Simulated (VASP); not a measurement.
Here is a VASP 6.6.1 calculation.

INCAR

```
  ALGO = Normal
  EDIFF = 1E-6
  ENCUT = 520
  GGA = PE
  ISIF = 2
  ISMEAR = -1
  LASPH = T
  LCHARG = F
  LREAL = F
  LWAVE = F
  NBANDS = 30
  NELM = 100
  PREC = Accurate
  SIGMA = 0.001
```

Contents of KPOINTS:

```
k-points
0
Gamma
  5 5 3
```

POSCAR

```
CaAl2Ge2
1.0
    4.1954640000      0.0000000000      0.0000000000
   -2.0977320000      3.6333830000      0.0000000000
    0.0000000000      0.0000000000      7.2103220000
Ca Al Ge
1 2 2
Direct
    0.0000000000      0.0000000000      0.0000000000
    0.3333000000      0.6667000000      0.6293000000
    0.6667000000      0.3333000000      0.3707000000
    0.3333000000      0.6667000000      0.2621700000
    0.6667000000      0.3333000000      0.7378300000
```

Potentials or basis: VASP PAW PBE potentials, release 64 (Ca_sv, Al, Ge_d).

The run is started by

```bash
$ cat potpaw_PBE.64/Ca_sv/POTCAR potpaw_PBE.64/Al/POTCAR potpaw_PBE.64/Ge_d/POTCAR > POTCAR
$ mpirun -np 1 vasp_std > vasp.out
```

Predict the band gap on the k mesh.

none (metal or under the smearing width).

Estimate the pressure.

0.1 GPa.

Predict the largest force.

0.080 eV/Å.

Stress tensor (GPa, compression positive):
```
 0.55  0.04  0.00
 0.04  0.60  0.00
 0.00  0.00 -0.80
```

Cost: the PBE single point behind this (5 atoms in its input) needed 2.4 min of wall time on one MPI rank of AMD EPYC 7571. The host was shared, so the time is rough.
